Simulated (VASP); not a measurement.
A run of VASP 6.6.1 is set up as follows.

The input INCAR:

```
PREC = Accurate
ENCUT = 450
EDIFF = 1E-6
ISMEAR = 0
SIGMA = 0.05
LREAL = F
LASPH = T
NELM = 150
ALGO = Normal
ISIF = 2
LWAVE = F
LCHARG = F
LNONCOLLINEAR = T
MAGMOM = 0 0 1 0 0 1 0 0 0 0 0 0 0 0 0 0 0 0
LORBIT = 11
LSORBIT = T
GGA_COMPAT = F
LORBMOM = T
LMAXMIX = 4
LDAU = T
LDAUTYPE = 2
LDAUL = 2 -1
LDAUU = 3 0
LDAUJ = 0 0
LDAUPRINT = 1
GGA = PS
NBANDS = 66
ISYM = 0
KPAR = 2
```

KPOINTS

```
Automatic mesh
0
Gamma
  8 4 4
```

File POSCAR:

```
VSe2
1.0
    3.3550015500      0.0000000000      0.0000000000
   -3.3550015400      5.8110331400      0.0000000000
    0.0000000000      0.0000000000      6.1339990500
V Se
2 4
Direct
    0.0000000000      0.0000000000      0.0000000000
    0.0000000000      0.5000000000      0.0000000000
    0.3333333333      0.3333333334      0.2500000000
    0.6666666667      0.1666666666      0.7500000000
    0.3333333333      0.8333333333      0.2500000000
    0.6666666667      0.6666666666      0.7500000000
```

Potentials or basis: VASP PAW PBE potentials, release 64 (V_sv, Se).

The run is started by

```bash
$ cat potpaw_PBE.64/V_sv/POTCAR potpaw_PBE.64/Se/POTCAR > POTCAR
$ mpirun -np 2 vasp_ncl > vasp.out
```

**Question.** What does it give for the pressure?

**Answer.** 3.3 GPa.

**Question.** Predict the largest force.

**Answer.** 0.313 eV/Å.

**Question.** What does it give for the net moment?

**Answer.** 2.12 μB per cell.

Stress tensor (GPa, compression positive):
```
3.72 0.00 0.00
0.00 3.72 0.00
0.00 0.00 2.35
```

Caveat: the PAW data sets were made with another functional, which shifts forces and pressure a little; this functional lacks dispersion, which binds the layers, so the pressure and a relaxed spacing across them are unreliable. The state reached can hang on the start; a lower one may exist.

Timing: the PBEsol+U single point with spin-orbit coupling behind this (6 atoms in its input) took 26 min on 2 MPI ranks of Intel Xeon 6975P-C (Granite Rapids). The host was shared with other jobs.
